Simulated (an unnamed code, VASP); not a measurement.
# AgCl in two plane-wave programs

Aim: how closely do two programs agree when they are given the same cell, functional and k mesh? The structure shown is the end of the unnamed-code relaxation below.

Main program and level: unnamed code; plane waves, with VASP 6.6.1 beside it; HSE06.

## Step 1: Starting point

It takes space group Fm-3m (No. 225, cubic). The conventional cell has a = 5.604 Å, b = 5.604 Å, c = 5.604 Å, α = 90.00°, β = 90.00°, γ = 90.00°. Nearest to Ag lie 6 Cl at 2.80 Å. Cl has 6 Ag at 2.80 Å nearest. Farther neighbours and most contacts between anions are not listed.

## Step 2: unnamed code: relaxation, HSE06

The unnamed code runs on its default PAW (the set named soft_2) files.

This run makes the geometry at which the two programs are then compared.

The input, input.yaml:

```yaml
crystal:
  lattice:
    - [0.0, 2.7726629968, 2.7726629968]
    - [2.7726629968, 0.0, 2.7726629968]
    - [2.7726629968, 2.7726629968, 0.0]
  atoms:
    - { symbol: Ag, position: [0.0, 0.0, 0.0] }
    - { symbol: Cl, position: [0.5, 0.5, 0.5] }
kpoints:
  mp_grid: { grid: [6, 6, 6] }
hamiltonian:
  xc: hse06
scf:
  occupations: { method: gaussian, width: 0.02 }
output:
  forces: true
  stress: true
  eigenvalues: true
  write_density: true
  write_potential: true
  elf: true
  volumetric_format: npy
relax:
  adjacent_minimum: "off"
  f_tol: 0.005
  max_steps: 15
  cell: { stress_tol: 0.03 }
```

The run is started by

```
dft run input.yaml --threads 4 --pin off --max-ram 8192MiB --backend cpu --events-out ev --progress --plain --runs-dir out
```

Numbers of over 12 decimals in the logs are rounded to 6 here.

The program printed:

```text
Engine: dft, aarch64-unknown-linux-gnu
Pseudopotentials: kind: paw
Pseudopotential: Ag, paw, valence charge 19, recommended cutoff 420 eV (normal), Ag.paw
Pseudopotential: Cl, paw, valence charge 7, recommended cutoff 420 eV (normal), Cl.paw
Functional definition: HSE06
  parameter a = 0.25
  parameter omega = 0.11/bohr
  exchange = pbe_x - a*pbe_x_sr(omega) + a*exact_x_sr(omega)
  correlation = pbe_c
Crystal: 2 atoms, lattice volume = 42.631 Å³
Basis set: ecut = 420 eV, 869 PW (Γ), exchange–correlation on 54×54×54 points (8 copies of the dense FFT grid, shifted against one another)
Bands: 17, of which v1, the nominal top of the filled ones, is band 13 counted from 1 (12 counted from 0)
Symmetry: 48 space group operations
Space group: Fm-3m (ITA 225), of the structure as read, at distance tolerance 3.5e-5 Å
k-points: 16 of 216
Non-local potential: Ag, projectors of the file, l = 0: 3, l = 1: 2, l = 2: 2, l = 3: 1
Non-local potential: Cl, projectors of the file, l = 0: 2, l = 1: 2, l = 2: 2
PAW form: soft (Blöchl's): semilocal exchange-correlation on the pseudo side does not see the compensation charge
PAW frozen core: Ag, regenerated for the run's functional, and the local potential with it (the file was generated under x = pbe(κ = 0.804, μ = 0.219515), c = pbe(β = 0.066725))
PAW frozen core: Cl, regenerated for the run's functional, and the local potential with it (the file was generated under x = pbe(κ = 0.804, μ = 0.219515), c = pbe(β = 0.066725))
PAW one-centre angular grid: Ag, 590 points (default); XC on 96 Gauss nodes
PAW one-centre angular grid: Cl, 110 points (default); XC on 64 Gauss nodes
Initial density: superposition of atomic densities (neutral atoms: chi_scale 0, normalization atom), corrected by the library's trained network
Initial wavefunctions: pseudopotential atomic-orbital guess
Functional: x = pbe(κ = 0.804, μ = 0.219515), c = pbe(β = 0.066725), warm-up for x = pbe(κ = 0.804, μ = 0.219515) + 0.25 (exact − pbe) at short range (hse, ω = 0.207870 Å⁻¹), c = pbe(β = 0.066725); HSE06 as pw.x's `hse` composes it (authors' and Libxc's form: `xc: wpbeh`)
SCF iter   1: F=—  HF=-8670.889517 eV  |F-HF|=—  |Δ(HF+E_count)|=         —  Δρ=1.77e-3  dr2=1.03e-3  ethr=1.77e-3  ⟨swp⟩=7.2  Hψ=1152  notcnv=0
preconditioner: auto → none  [insulator: Δε(μ)=0.891 eV  Ē_g=10.927 eV  σ=0.020 eV  W_gap=1.00  n_scr=14 (ndim 8)  ℏωp=24.1 eV  f_vac=0.036  D(μ)=0.00/eV (n_scr^D=0)]
SCF iter   2: F=—  HF=-8670.889425 eV  |F-HF|=—  |Δ(HF+E_count)|=   9.24e-5  Δρ=6.64e-4  dr2=1.83e-4  ethr=3.95e-6  ⟨swp⟩=3.8  Hψ=799  notcnv=0
iter 3 solved again at ethr=1.07e-8 eV; its pass at ethr=7.06e-7 eV (dr2=2.79e-6 eV) is discarded
SCF iter   3: F=-8670.889387 eV  HF=-8670.889378 eV  |F-HF|=9.68e-6  |Δ(HF+E_count)|=   4.71e-5  Δρ=1.36e-4  dr2=2.86e-6  ethr=1.07e-8  ⟨swp⟩=2.6  Hψ=1074  notcnv=0
SCF 1 stopped early in 3 iterations: F = -8670.889387 eV  dr2 = 2.86e-6
  greatest PAW one-centre occupation: 1.000 electrons in one spin orbital (limit 2), on the Ag atom at site 0 (counted from 0), in its partial waves of l = 0
Initial density: handed on by an earlier stage of this run
Initial wavefunctions: those handed on with the density
Functional: x = pbe(κ = 0.804, μ = 0.219515) + 0.25 (exact − pbe) at short range (hse, ω = 0.207870 Å⁻¹), c = pbe(β = 0.066725); HSE06 as pw.x's `hse` composes it (authors' and Libxc's form: `xc: wpbeh`)
Exchange kernel: α = 0.2500, screened, ω = 0.2079 Å⁻¹, Wigner–Seitz truncation, v(0) = 1046.5351 eV·Å³, q-mesh 6×6×6, nearest image of the exchange supercell L = 23.53 Å, pair-density grid 15×15×15, without the augmentation charges, whose exchange is taken in its separable form by FFT convolution over the k-point mesh (sized by the pseudopotential files, 24×24×24 at the most), smooth part of the exact exchange by density-matrix convolution
Frozen-core exchange: fock
SCF iter   1: F=—  HF=-8675.061804 eV  |F-HF|=—  |Δ(HF+E_count)|=         —  Δρ=9.49e-3  dr2=4.00e-2  ethr=1.10e-7  ⟨swp⟩=6.9  Hψ=1357  notcnv=0
preconditioner: auto → none  [insulator: Δε(μ)=2.422 eV  Ē_g=13.005 eV  σ=0.020 eV  W_gap=1.00  n_scr=14 (ndim 8)  ℏωp=24.1 eV  f_vac=0.036  D(μ)=0.00/eV (n_scr^D=0)]
SCF iter   2: F=—  HF=-8675.051478 eV  |F-HF|=—  |Δ(HF+E_count)|=   1.03e-2  Δρ=3.85e-3  dr2=4.42e-3  ethr=1.10e-7  ⟨swp⟩=5.2  Hψ=1104  notcnv=0
SCF iter   3: F=—  HF=-8675.058500 eV  |F-HF|=—  |Δ(HF+E_count)|=   7.02e-3  Δρ=2.11e-3  dr2=1.46e-3  ethr=1.10e-7  ⟨swp⟩=4.9  Hψ=978  notcnv=0
SCF iter   4: F=—  HF=-8675.058204 eV  |F-HF|=—  |Δ(HF+E_count)|=   2.96e-4  Δρ=8.47e-4  dr2=1.82e-4  ethr=1.10e-7  ⟨swp⟩=4.0  Hψ=785  notcnv=0
SCF iter   5: F=—  HF=-8675.058428 eV  |F-HF|=—  |Δ(HF+E_count)|=   2.24e-4  Δρ=3.76e-4  dr2=5.55e-5  ethr=1.10e-7  ⟨swp⟩=3.9  Hψ=704  notcnv=0
[...]
preconditioner: auto → none  [insulator: Δε(μ)=2.425 eV  Ē_g=12.777 eV  σ=0.020 eV  W_gap=1.00  n_scr=14 (ndim 8)  ℏωp=23.8 eV  f_vac=0.045  D(μ)=0.00/eV (n_scr^D=0)]
SCF iter   2: F=—  HF=-8675.063729 eV  |F-HF|=—  |Δ(HF+E_count)|=   1.34e-8  Δρ=1.23e-6  dr2=9.80e-10  ethr=1.53e-10  ⟨swp⟩=3.0  Hψ=613  notcnv=0
[...]
SCF 9 converged in 4 iterations: F = -8675.063729 eV  dr2 = 3.23e-12
[...]
Frozen-core exchange: fock
[...]
SCF iter   1: F=—  HF=-8675.064318 eV  |F-HF|=—  |Δ(HF+E_count)|=         —  Δρ=1.04e-4  dr2=8.93e-7  ethr=4.17e-9  ⟨swp⟩=13.6  Hψ=1989  notcnv=0
preconditioner: auto → none  [insulator: Δε(μ)=3.368 eV  Ē_g=13.353 eV  σ=0.020 eV  W_gap=1.00  n_scr=14 (ndim 8)  ℏωp=23.8 eV  f_vac=0.045  D(μ)=0.00/eV (n_scr^D=0)]
SCF iter   2: F=—  HF=-8675.064324 eV  |F-HF|=—  |Δ(HF+E_count)|=   5.69e-6  Δρ=4.56e-5  dr2=2.58e-7  ethr=3.12e-9  ⟨swp⟩=3.0  Hψ=634  notcnv=0
SCF iter   3: F=—  HF=-8675.064326 eV  |F-HF|=—  |Δ(HF+E_count)|=   1.77e-6  Δρ=1.64e-5  dr2=3.70e-8  ethr=6.80e-10  ⟨swp⟩=3.0  Hψ=588  notcnv=0
SCF iter   4: F=—  HF=-8675.064326 eV  |F-HF|=—  |Δ(HF+E_count)|=   3.14e-7  Δρ=4.75e-6  dr2=6.44e-9  ethr=1.38e-10  ⟨swp⟩=3.7  Hψ=648  notcnv=0  defer=52
iter 5 solved again at ethr=1.00e-12 eV; its pass at ethr=2.47e-11 eV (dr2=4.99e-11 eV) is discarded
SCF iter   5: F=-8675.064326 eV  HF=-8675.064326 eV  |F-HF|=1.52e-7  |Δ(HF+E_count)|=   4.18e-9  Δρ=7.05e-7  dr2=5.28e-11  ethr=1.00e-12  ⟨swp⟩=2.0  Hψ=1339  notcnv=0
SCF 11 stopped early in 5 iterations: F = -8675.064326 eV  dr2 = 5.28e-11
hybrid outer 1: dexx = +7.988e-7 eV, tail = 2.36e-8 eV
Exchange kernel: α = 0.2500, screened, ω = 0.2079 Å⁻¹, Wigner–Seitz truncation, v(0) = 1046.5901 eV·Å³, q-mesh 6×6×6, nearest image of the exchange supercell L = 23.77 Å, pair-density grid 15×15×15, without the augmentation charges, whose exchange is taken in its separable form by FFT convolution over the k-point mesh (sized by the pseudopotential files, 24×24×24 at the most), smooth part of the exact exchange by density-matrix convolution
Frozen-core exchange: fock
SCF iter   1: F=—  HF=-8675.064327 eV  |F-HF|=—  |Δ(HF+E_count)|=         —  Δρ=3.08e-6  dr2=3.58e-9  ethr=4.55e-10  ⟨swp⟩=9.4  Hψ=910  notcnv=0
preconditioner: auto → none  [insulator: Δε(μ)=2.425 eV  Ē_g=12.778 eV  σ=0.020 eV  W_gap=1.00  n_scr=14 (ndim 8)  ℏωp=23.8 eV  f_vac=0.045  D(μ)=0.00/eV (n_scr^D=0)]
SCF iter   2: F=—  HF=-8675.064327 eV  |F-HF|=—  |Δ(HF+E_count)|=   1.76e-9  Δρ=3.89e-7  dr2=1.53e-11  ethr=1.35e-11  ⟨swp⟩=3.0  Hψ=588  notcnv=0
SCF iter   3: F=—  HF=-8675.064327 eV  |F-HF|=—  |Δ(HF+E_count)|=  8.24e-10  Δρ=2.27e-7  dr2=1.85e-11  ethr=1.00e-12  ⟨swp⟩=3.1  Hψ=543  notcnv=0
SCF iter   4: F=-8675.064327 eV  HF=-8675.064327 eV  |F-HF|=0.00e0  |Δ(HF+E_count)|=  7.28e-12  Δρ=2.94e-8  dr2=3.90e-13  ethr=1.00e-12  ⟨swp⟩=2.0  Hψ=481  notcnv=0
SCF 12 converged in 4 iterations: F = -8675.064327 eV  dr2 = 3.90e-13
  Residual-converged pass: ⟨swp⟩=3.9  Hψ=723  notcnv=0  max |occ|·‖R‖ = 9.3e-9 eV (tolerance 1.0e-8 eV)  dr2=2.76e-13  dr2_onsite=1.78e-14  max |Δocc| = 0.0e0
hybrid outer 2: dexx = +2.861e-10 eV, tail = 1.01e-11 eV, Δε = 1.26e-4 eV (about 3.53e-6 eV left of the loop's levels)
relax step   4: F+E_penalty+E_count = -8675.06432710 eV  Δ(F+E_penalty+E_count) = -5.980e-4 eV  max|allowed force component| = 1.578e-30 eV/Å  Δτ_max = 0.0000 Å  P = -0.009 GPa  Ω = 43.993 Å³  stress off target by 8.78e-3 GPa  SCF on the basis re-selected at this cell (its energy is not comparable with the rows above)  (9 SCF iters)
basis re-selected at this cell: Δ(F+E_penalty+E_count) = -5.980e-4 eV, ΔP = -0.006 GPa vs the last step (what re-selecting the basis moved, of the pressure what is left beyond the Pulay correction that the steps carried, after the strain that the cell walked since its last selection, with what the two solves' SCF thresholds leave and, on support functions, any second-order correction that the steps lacked; it is no m [...]
hybrid SCF converged: 2 outer / 9 inner (+0 warm-up), last move |dexx| = 2.86e-10 eV, tail = 1.01e-11 eV
Stability not checked: this state was not tested for a lower state beside it, because the functional holds exact exchange (a hybrid, or Hartree-Fock), whose exchange loop this test does not read (fock_operator; see scf.lower_state_search)
Free energy (F): -8675.064327 eV
Frozen-core exchange: fock
Harris-Foulkes:  -8675.064327 eV  (|F-HF|=0.00e0)
Internal energy: -8675.064327 eV  (E = F + TS)
E sigma→0 (E₀):  -8675.064327 eV
Fermi energy:    7.764429 eV
--- Per-component energies (eV) ---
  E_band       = -427.117849
  E_kinetic    = 690.254939
  E_local      = -3264.941328  (includes V_loc(G=0)·N_el)
  E_nonlocal   = 114.082198
  E_hartree    = 1433.945378
  E_xc         = -231.730886
  E_vxc        = -280.722326  (∫ρ·V_xc dr)
  E_exx        = -95.610691  (= α·E_x^exact, valence–valence)
  E_paw        = -4532.752112  (= ΣΔE_a)
  E_vpaw       = -362.461106  (= ΣTr[D̂ρ^β])
  E_aug_tail   = 0.000407  (compensation charges beyond the density's cutoff)
  E_ewald      = -2787.622237
  E_core_change = -0.689996  (= ΣΔE_core)
  E_smearing   = -0.000000  (= −TS)
  E_closure    = -0.000000  (closes the sum)
  Σ components = -8675.064327   (vs F -8675.064327, Δ=0.00e0)
--- Forces (eV/Å), atoms counted from 1 ---
  atom   1  Ag     0.00000000     0.00000000    -0.00000000
  atom   2  Cl     0.00000000     0.00000000     0.00000000
  max |Σ_I F_I| component: 3.16e-30 eV/Å
--- Stress (GPa, compression-positive) ---
       -0.008782      -0.000000       0.000000
        0.000000      -0.008782       0.000000
       -0.000000      -0.000000      -0.008782
  P = ⅓ Tr σ = -0.0088 GPa (-0.088 kbar)
--- Band table (eV; the first three rows and the last of 16) ---
  k-point 0: bands = [... 9 lower, 3.8128, 4.4642, 4.4642, 4.4642, 8.9767, 18.9136, 18.9136, 18.9136]
  k-point 1: bands = [... 9 lower, 3.8920, 4.3376, 5.2793, 5.2793, 10.0745, 16.9970, 18.2816, 18.2816]
  k-point 2: bands = [... 9 lower, 4.0587, 4.4680, 6.1771, 6.1771, 11.7477, 15.2364, 16.5784, 16.5784]
  k-point 15: bands = [... 9 lower, 4.2291, 4.2579, 4.3442, 5.1836, 11.7843, 15.8400, 16.2953, 17.1640]
--- Relaxed structure (3 steps of the walk, 3 accepted, 1 SCFs on fresh bases) ---
  F+E_penalty+E_count = -8675.06432710 eV   max|allowed force component| = 1.578e-30 eV/Å   (the final SCF, on the basis selected at the relaxed cell)
  cell:  # Å, volume = 43.9927 Å³
    - [0, 2.801883, 2.801883]
    - [2.801883, 0, 2.801883]
    - [2.801883, 2.801883, 0]
  atoms:
    - { symbol: Ag, position: [0, 0, 0] }
    - { symbol: Cl, position: [0.5, 0.5, 0.5] }
```

The job ended after 55 s (4 threads of Arm Neoverse N1, shared host; peak memory 1.3 GiB).

[end of part 1 of 2]

[Lines on the potential files, build, host, timing and source positions are cut from VASP's logs without a mark.]

[Logs are printed without paths, hosts, clocks, repeated set-up lines and the standing remarks that a program may print on its own settings, such as how far it seeks lower states.]

[Hosts, paths, dates, database ids (printed as entryN), source tags and the programs' standing remarks are cut or masked in the printed files.]

[VASP runs that did not converge can be left out without a line of their own.]
